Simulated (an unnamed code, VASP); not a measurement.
## Si56O101 (amorphous SiO1.8): VASP beside the unnamed code

Aim: how closely do two programs agree when they are given the same cell, functional and k mesh? The cell is taken from a series of runs on this material, whose earlier steps may have relaxed, scaled, displaced or heated it; both programs get it as it stands.

Method: plane waves, with VASP 6.6.1 beside it; PBE, in the unnamed code.

**1. The structure**

The cell holds 157 atoms: 56 Si and 101 O. Cell: a = 13.303 Å, b = 13.303 Å, c = 13.303 Å, α = 90.0°, β = 90.0°, γ = 90.0°. As first built, before any earlier steps moved the atoms or strained the cell (in the runner's words): 157 atoms (56 Si, 101 O) placed at random at 2.25 g/cm^3, melted at 5000 K for 10 ps at fixed volume with the Tersoff Si-O potential (Munetoh et al., Comput. Mater. Sci. 39, 334 (2007)). Quenched from 5000 K to 300 K at 10 K/ps and fixed volume, held 5 ps.

**2. The unnamed code: single point, PBE**

The unnamed code runs on its default PAW (the set named soft_2) files.

With cell and atoms fixed, the geometry can't cause a difference; cores, projectors, grids and the points listed under the comparison can.

File input.yaml:

```yaml
crystal:
  lattice:
    - [13.3032, 0.0, 0.0]
    - [0.0, 13.3032, 0.0]
    - [0.0, 0.0, 13.3032]
  atoms:
    - { symbol: Si, position: [0.75102, 0.79775, 0.10817] }
    - { symbol: Si, position: [0.3049, 0.18697, 0.37384] }
    - { symbol: Si, position: [0.3991, 0.76005, 0.71833] }
    - { symbol: Si, position: [0.59075, 0.04034, 0.93801] }
    - { symbol: Si, position: [0.02398, 0.22941, 0.32271] }
    - { symbol: Si, position: [0.06212, 0.64103, 0.27043] }
    - { symbol: Si, position: [0.07021, 0.44525, 0.40856] }
    - { symbol: Si, position: [0.91063, 0.16043, 0.88363] }
    - { symbol: Si, position: [0.56493, 0.72288, 0.22332] }
    - { symbol: Si, position: [0.49446, 0.76932, 0.44691] }
    - { symbol: Si, position: [0.31304, 0.42099, 0.68959] }
    - { symbol: Si, position: [0.48183, 0.22826, 0.11781] }
    - { symbol: Si, position: [0.2259, 0.62712, 0.64288] }
    - { symbol: Si, position: [0.19189, 0.86035, 0.24468] }
    - { symbol: Si, position: [0.505, 0.34716, 0.74932] }
    - { symbol: Si, position: [0.68088, 0.87427, 0.78747] }
    - { symbol: Si, position: [0.67721, 0.14497, 0.13431] }
    - { symbol: Si, position: [0.79041, 0.71726, 0.49879] }
    - { symbol: Si, position: [0.27908, 0.48671, 0.48144] }
    - { symbol: Si, position: [0.30511, 0.27142, 0.01036] }
    - { symbol: Si, position: [0.45752, 0.60572, 0.06984] }
    - { symbol: Si, position: [0.47952, 0.38144, 0.53721] }
    - { symbol: Si, position: [0.88883, 0.79172, 0.70968] }
    - { symbol: Si, position: [0.23158, 0.56154, 0.11787] }
    - { symbol: Si, position: [0.3651, 0.02961, 0.20305] }
    - { symbol: Si, position: [0.49617, 0.13368, 0.5065] }
    - { symbol: Si, position: [0.54954, 0.49528, 0.23604] }
    - { symbol: Si, position: [0.0733, 0.92782, 0.60788] }
    - { symbol: Si, position: [0.58247, 0.02909, 0.31261] }
    - { symbol: Si, position: [0.90878, 0.95296, 0.01251] }
[... 121 atom lines left out ...]
    - { symbol: O, position: [0.14315, 0.62739, 0.17285] }
    - { symbol: O, position: [0.26019, 0.46437, 0.18744] }
    - { symbol: O, position: [0.13905, 0.36439, 0.87656] }
    - { symbol: O, position: [0.75127, 0.80753, 0.42013] }
    - { symbol: O, position: [0.80404, 0.85833, 0.76868] }
    - { symbol: O, position: [0.95841, 0.45237, 0.4655] }
kpoints:
  mp_grid: { grid: [1, 1, 1] }
hamiltonian:
  xc: pbe
scf:
  occupations: { method: fermi_dirac, width: 0.05 }
output:
  forces: true
  stress: true
  populations: true
  dos:
    method: { smearing: { sigma: 0.08 } }
    de: 0.1
    projected: { site_lists: { O: [O], Si: [Si] } }
  eigenvalues: true
  write_density: true
  write_potential: true
  volumetric_format: npy
  elf: true
```

Command:

```sh
$ dft run input.yaml --threads 4 --pin off --max-ram 8192MiB --backend cpu --events-out ev --progress --plain --runs-dir out
```

Numbers of over 12 decimals in the logs are rounded to 6 here.

The log of the run:

```text
Engine: dft, aarch64-unknown-linux-gnu
Pseudopotentials: kind: paw
Pseudopotential: Si, paw, valence charge 4, recommended cutoff 420 eV (normal), Si.paw
Pseudopotential: O, paw, valence charge 6, recommended cutoff 420 eV (normal), O.paw
Functional definition: PBE
  parameter kappa = 0.804
  parameter beta = 0.066725
  exchange = pbe_x(kappa = kappa, mu = beta*pi^2/3)
  correlation = pbe_c(beta = beta)
Crystal: 157 atoms, lattice volume = 2354.336 Å³
Basis set: ecut = 420 eV, 46297 PW (Γ), exchange–correlation on 180×180×180 points (8 copies of the dense FFT grid, shifted against one another)
Bands: 572, of which v1, the nominal top of the filled ones, is band 415 counted from 1 (414 counted from 0)
Symmetry: 1 space group operations
Space group: P1 (ITA 1), of the structure as read, at distance tolerance 1.3e-4 Å
k-points: 1
Non-local potential: Si, projectors of the file, l = 0: 2, l = 1: 2, l = 2: 2
Non-local potential: O, projectors of the file, l = 0: 2, l = 1: 2, l = 2: 1
PAW form: soft (Blöchl's): semilocal exchange-correlation on the pseudo side does not see the compensation charge
PAW one-centre angular grid: Si, 110 points (default); XC on 64 Gauss nodes
PAW one-centre angular grid: O, 110 points (default); XC on 64 Gauss nodes
Initial density: superposition of atomic densities (neutral atoms: chi_scale 0, normalization atom), corrected by the library's trained network
Initial wavefunctions: pseudopotential atomic-orbital guess
Functional: x = pbe(κ = 0.804, μ = 0.219515), c = pbe(β = 0.066725)
SCF iter   1: F=—  HF=-92998.407029 eV  |F-HF|=—  |Δ(HF+E_count)|=         —  Δρ=1.43e-2  dr2=2.11e1  ethr=1.77e-3  ⟨swp⟩=6.0  Hψ=2751  notcnv=0  defer=78
preconditioner: auto → LDOS  [insulator: Δε(μ)=0.177 eV  Ē_g=14.884 eV  σ=0.050 eV  W_gap=0.52  n_scr=460 (ndim 8)  ℏωp=21.8 eV  f_vac=0.212  D(μ)=28.17/eV (n_scr^D=122)  ε∞_Penn≈3.1  β→1.0]
SCF iter   2: F=—  HF=-93003.635589 eV  |F-HF|=—  |Δ(HF+E_count)|=    5.23e0  Δρ=2.00e-2  dr2=3.29e1  ethr=1.77e-3  ⟨swp⟩=3.0  Hψ=1006  notcnv=0  defer=135
SCF iter   3: F=—  HF=-92998.533699 eV  |F-HF|=—  |Δ(HF+E_count)|=    5.10e0  Δρ=1.19e-2  dr2=1.35e1  ethr=1.77e-3  ⟨swp⟩=3.0  Hψ=891  notcnv=0  defer=128
SCF iter   4: F=—  HF=-92997.233475 eV  |F-HF|=—  |Δ(HF+E_count)|=    1.30e0  Δρ=9.46e-3  dr2=8.91e0  ethr=1.63e-3  ⟨swp⟩=4.0  Hψ=1465  notcnv=0  defer=132
SCF iter   5: F=—  HF=-92996.348466 eV  |F-HF|=—  |Δ(HF+E_count)|=   8.85e-1  Δρ=5.06e-3  dr2=2.84e0  ethr=1.07e-3  ⟨swp⟩=2.0  Hψ=469  notcnv=0  defer=132
SCF iter   6: F=—  HF=-92996.274821 eV  |F-HF|=—  |Δ(HF+E_count)|=   7.36e-2  Δρ=5.13e-3  dr2=2.26e0  ethr=3.42e-4  ⟨swp⟩=3.0  Hψ=661  notcnv=0  defer=131
SCF iter   7: F=—  HF=-92996.224982 eV  |F-HF|=—  |Δ(HF+E_count)|=   4.98e-2  Δρ=3.81e-3  dr2=1.26e0  ethr=2.72e-4  ⟨swp⟩=1.0  Hψ=441  notcnv=0  defer=131
SCF iter   8: F=—  HF=-92996.203662 eV  |F-HF|=—  |Δ(HF+E_count)|=   2.13e-2  Δρ=2.70e-3  dr2=7.50e-1  ethr=1.51e-4  ⟨swp⟩=2.0  Hψ=443  notcnv=0  defer=131
SCF iter   9: F=—  HF=-92996.189232 eV  |F-HF|=—  |Δ(HF+E_count)|=   1.44e-2  Δρ=2.03e-3  dr2=4.21e-1  ethr=9.04e-5  ⟨swp⟩=1.0  Hψ=441  notcnv=0  defer=131
SCF iter  10: F=—  HF=-92996.175596 eV  |F-HF|=—  |Δ(HF+E_count)|=   1.36e-2  Δρ=6.54e-4  dr2=3.22e-2  ethr=5.07e-5  ⟨swp⟩=1.0  Hψ=441  notcnv=0  defer=131
SCF iter  11: F=—  HF=-92996.174646 eV  |F-HF|=—  |Δ(HF+E_count)|=   9.49e-4  Δρ=4.58e-4  dr2=1.69e-2  ethr=3.88e-6  ⟨swp⟩=2.0  Hψ=451  notcnv=0  defer=131
SCF iter  12: F=—  HF=-92996.174119 eV  |F-HF|=—  |Δ(HF+E_count)|=   5.27e-4  Δρ=2.49e-4  dr2=4.22e-3  ethr=2.03e-6  ⟨swp⟩=2.0  Hψ=448  notcnv=0  defer=131
SCF iter  13: F=—  HF=-92996.174031 eV  |F-HF|=—  |Δ(HF+E_count)|=   8.85e-5  Δρ=2.33e-4  dr2=4.16e-3  ethr=5.08e-7  ⟨swp⟩=2.0  Hψ=450  notcnv=0  defer=131
SCF iter  14: F=—  HF=-92996.173866 eV  |F-HF|=—  |Δ(HF+E_count)|=   1.64e-4  Δρ=1.31e-4  dr2=1.17e-3  ethr=5.02e-7  ⟨swp⟩=1.0  Hψ=441  notcnv=0  defer=131
SCF iter  15: F=—  HF=-92996.173859 eV  |F-HF|=—  |Δ(HF+E_count)|=   7.50e-6  Δρ=8.88e-5  dr2=4.95e-4  ethr=1.41e-7  ⟨swp⟩=2.0  Hψ=447  notcnv=0  defer=131
SCF iter  16: F=—  HF=-92996.173824 eV  |F-HF|=—  |Δ(HF+E_count)|=   3.49e-5  Δρ=6.41e-5  dr2=2.12e-4  ethr=5.97e-8  ⟨swp⟩=2.0  Hψ=448  notcnv=0  defer=131
SCF iter  17: F=—  HF=-92996.173832 eV  |F-HF|=—  |Δ(HF+E_count)|=   7.80e-6  Δρ=3.87e-5  dr2=6.19e-5  ethr=2.55e-8  ⟨swp⟩=2.0  Hψ=452  notcnv=0  defer=131
SCF iter  18: F=—  HF=-92996.173994 eV  |F-HF|=—  |Δ(HF+E_count)|=   1.62e-4  Δρ=2.55e-5  dr2=2.60e-5  ethr=7.46e-9  ⟨swp⟩=2.0  Hψ=988  notcnv=0  defer=131
SCF iter  19: F=—  HF=-92996.173994 eV  |F-HF|=—  |Δ(HF+E_count)|=   2.81e-9  Δρ=1.27e-5  dr2=6.41e-6  ethr=3.13e-9  ⟨swp⟩=2.0  Hψ=474  notcnv=0  defer=131
SCF iter  20: F=—  HF=-92996.173993 eV  |F-HF|=—  |Δ(HF+E_count)|=   3.89e-7  Δρ=8.48e-6  dr2=2.66e-6  ethr=7.72e-10  ⟨swp⟩=2.0  Hψ=772  notcnv=0  defer=131
[...]
--- Löwdin populations: 157 sites ---
  site symbol       q [e]
     0     Si      2.2751
     1     Si      2.2923
     2     Si      2.7855
     3     Si      2.3546
     4     Si      2.5484
     5     Si      2.2573
     6     Si      2.3745
     7     Si      2.2957
     8     Si      2.7044
     9     Si      2.3040
    10     Si      2.4309
    11     Si      2.9428
    12     Si      2.3226
    13     Si      2.3030
    14     Si      2.3837
    15     Si      2.2605
    16     Si      2.3154
    17     Si      2.3436
    18     Si      2.4572
    19     Si      2.7655
    20     Si      2.3528
    21     Si      2.5222
    22     Si      2.2467
    23     Si      2.2532
[...]
149      O      6.7625
   150      O      6.7456
   151      O      6.7544
   152      O      6.7823
   153      O      6.7746
   154      O      6.7773
   155      O      6.7613
   156      O      6.7539
  spilling = 0.014364 (of n_electrons = 830.000000)
```

Elapsed: 1.9 min, on 4 threads of Arm Neoverse V1, shared host; peak memory 3.4 GiB.

**3. VASP: single point, PBE**

The same cell, functional, mesh and smearing now go to VASP, with its own data sets.

Lines of VASP's logs that name or quote its potential files are left out.

File INCAR:

```
SYSTEM = Si56O101
PREC = Accurate
ENCUT = 600
EDIFF = 1E-06
NELM = 120
ISMEAR = -1
SIGMA = 0.05
LREAL = Auto
ALGO = Normal
GGA = PE
NBANDS = 524
LORBIT = 11
LWAVE = .FALSE.
LCHARG = .FALSE.
ISIF = 2
LASPH = .TRUE.
GGA_COMPAT = .FALSE.
```

File POSCAR:

```
Si56O101
1.0
   13.3032000000      0.0000000000      0.0000000000
    0.0000000000     13.3032000000      0.0000000000
    0.0000000000      0.0000000000     13.3032000000
Si O
56 101
Direct
    0.7510200000      0.7977500000      0.1081700000
    0.3049000000      0.1869700000      0.3738400000
    0.3991000000      0.7600500000      0.7183300000
    0.5907500000      0.0403400000      0.9380100000
    0.0239800000      0.2294100000      0.3227100000
    0.0621200000      0.6410300000      0.2704300000
    0.0702100000      0.4452500000      0.4085600000
    0.9106300000      0.1604300000      0.8836300000
    0.5649300000      0.7228800000      0.2233200000
    0.4944600000      0.7693200000      0.4469100000
    0.3130400000      0.4209900000      0.6895900000
    0.4818300000      0.2282600000      0.1178100000
    0.2259000000      0.6271200000      0.6428800000
    0.1918900000      0.8603500000      0.2446800000
    0.5050000000      0.3471600000      0.7493200000
    0.6808800000      0.8742700000      0.7874700000
    0.6772100000      0.1449700000      0.1343100000
    0.7904100000      0.7172600000      0.4987900000
    0.2790800000      0.4867100000      0.4814400000
    0.3051100000      0.2714200000      0.0103600000
    0.4575200000      0.6057200000      0.0698400000
    0.4795200000      0.3814400000      0.5372100000
    0.8888300000      0.7917200000      0.7096800000
    0.2315800000      0.5615400000      0.1178700000
    0.3651000000      0.0296100000      0.2030500000
    0.4961700000      0.1336800000      0.5065000000
    0.5495400000      0.4952800000      0.2360400000
    0.0733000000      0.9278200000      0.6078800000
    0.5824700000      0.0290900000      0.3126100000
    0.9087800000      0.9529600000      0.0125100000
[... 121 atom lines left out ...]
    0.1431500000      0.6273900000      0.1728500000
    0.2601900000      0.4643700000      0.1874400000
    0.1390500000      0.3643900000      0.8765600000
    0.7512700000      0.8075300000      0.4201300000
    0.8040400000      0.8583300000      0.7686800000
    0.9584100000      0.4523700000      0.4655000000
```

File KPOINTS:

```
Automatic mesh
0
Gamma
1 1 1
0 0 0
```

The projector-augmented-wave data sets are Si and O (PBE family, release 64).

Command:

```sh
$ export OMP_NUM_THREADS=3
$ mpirun -np 1 vasp_gam
```

The log of the run:

```text
[banner, memory and clock lines left out]
running    1 mpi-ranks, on    1 nodes
[...]
Offloading initialized ...    1 GPUs detected
[...]
LDA part: xc-table for (Slater+PW92), standard interpolation
 POSCAR, INCAR and KPOINTS ok, starting setup
[...]
entering main loop
       N       E                     dE             d eps       ncg     rms          rms(c)
DAV:   1     0.812678459296E+04    0.81268E+04   -0.51841E+05  1072   0.171E+03
DAV:   2    -0.499118150992E+03   -0.86259E+04   -0.83507E+04  1292   0.386E+02
DAV:   3    -0.128586694066E+04   -0.78675E+03   -0.77757E+03  1240   0.122E+02
DAV:   4    -0.130602985491E+04   -0.20163E+02   -0.19961E+02  1272   0.201E+01
[...]
DAV:  22    -0.113625895733E+04    0.76099E-05   -0.71148E-05  1128   0.123E-02    0.172E-02
DAV:  23    -0.113625895722E+04    0.10122E-06   -0.16428E-05  1184   0.627E-03    0.969E-03
DAV:  24    -0.113625895673E+04    0.49008E-06   -0.92229E-06   784   0.347E-03
   1 F= -.11362590E+04 E0= -.11360815E+04  d E =-.354892E+00
```

OUTCAR, selected parts (step 3):

```text
  FREE ENERGIE OF THE ION-ELECTRON SYSTEM (eV)
  ---------------------------------------------------
  free  energy   TOTEN  =     -1136.2589567341 eV

  energy  without entropy=    -1135.9040651803  energy(sigma->0) =    -1136.08151096

[... 2 further parts left out ...]
[key lines of the parts left out:]
E-fermi :   4.9509
```

The run ends at a pressure of 2.41 GPa, with forces up to 8.8 eV/Å.

**4. Differences**

Known differences besides the potentials themselves: the cutoff is 420 eV in the unnamed code and 600 eV in VASP (PREC = Accurate, projectors in real space). Total energies have different zeros and are not compared.

The two programs side by side:

| quantity | unnamed code | VASP | difference |
| --- | --- | --- | --- |
| pressure (GPa) | 2.49 | 2.41 | +0.08 |

Forces on 8 of the 157 atoms, those with the largest forces and the largest differences (eV/Å; atoms numbered as in POSCAR):

| atom | unnamed code x, y, z | VASP x, y, z |
| --- | --- | --- |
| Si12 | -4.815, -2.774, 6.789 | -4.821, -2.715, 6.810 |
| Si20 | -5.239, -0.652, -0.504 | -5.300, -0.626, -0.545 |
| Si21 | -3.800, 2.278, -2.643 | -3.808, 2.319, -2.657 |
| Si22 | 1.599, -3.351, -1.522 | 1.654, -3.366, -1.476 |
| Si35 | -0.573, -5.229, -0.874 | -0.577, -5.248, -0.869 |
| O80 | 4.794, 0.827, -4.604 | 4.824, 0.822, -4.615 |
| O97 | 4.995, 0.118, 0.629 | 4.997, 0.137, 0.600 |
| O136 | 4.022, 5.335, -0.501 | 3.995, 5.273, -0.496 |

The forces differ by 19 meV/Å r.m.s., which is 1.2 % of the r.m.s. force of 1.513 eV/Å (both taken over all components).

**5. Summary of results**

```yaml
r_m_s_force_difference_single_point_pbe: 1.2 % of the r.m.s. force
```

**Reading.** The r.m.s. force difference is 1.2 % of the r.m.s. force (single point, PBE), within the 3 % picked in this series as the mark of a large difference. Such differences can come from data sets, numerical settings and the points named under the comparisons, not from the functional's error against experiment.

[Lines on the potential files, build, host, timing and source positions are cut from VASP's logs without a mark.]

[Logs are printed without paths, hosts, clocks, repeated set-up lines and the standing remarks that a program may print on its own settings, such as how far it seeks lower states.]

[Hosts, paths, dates, database ids (printed as entryN), source tags and the programs' standing remarks are cut or masked in the printed files.]

[VASP runs that did not converge can be left out without a line of their own.]
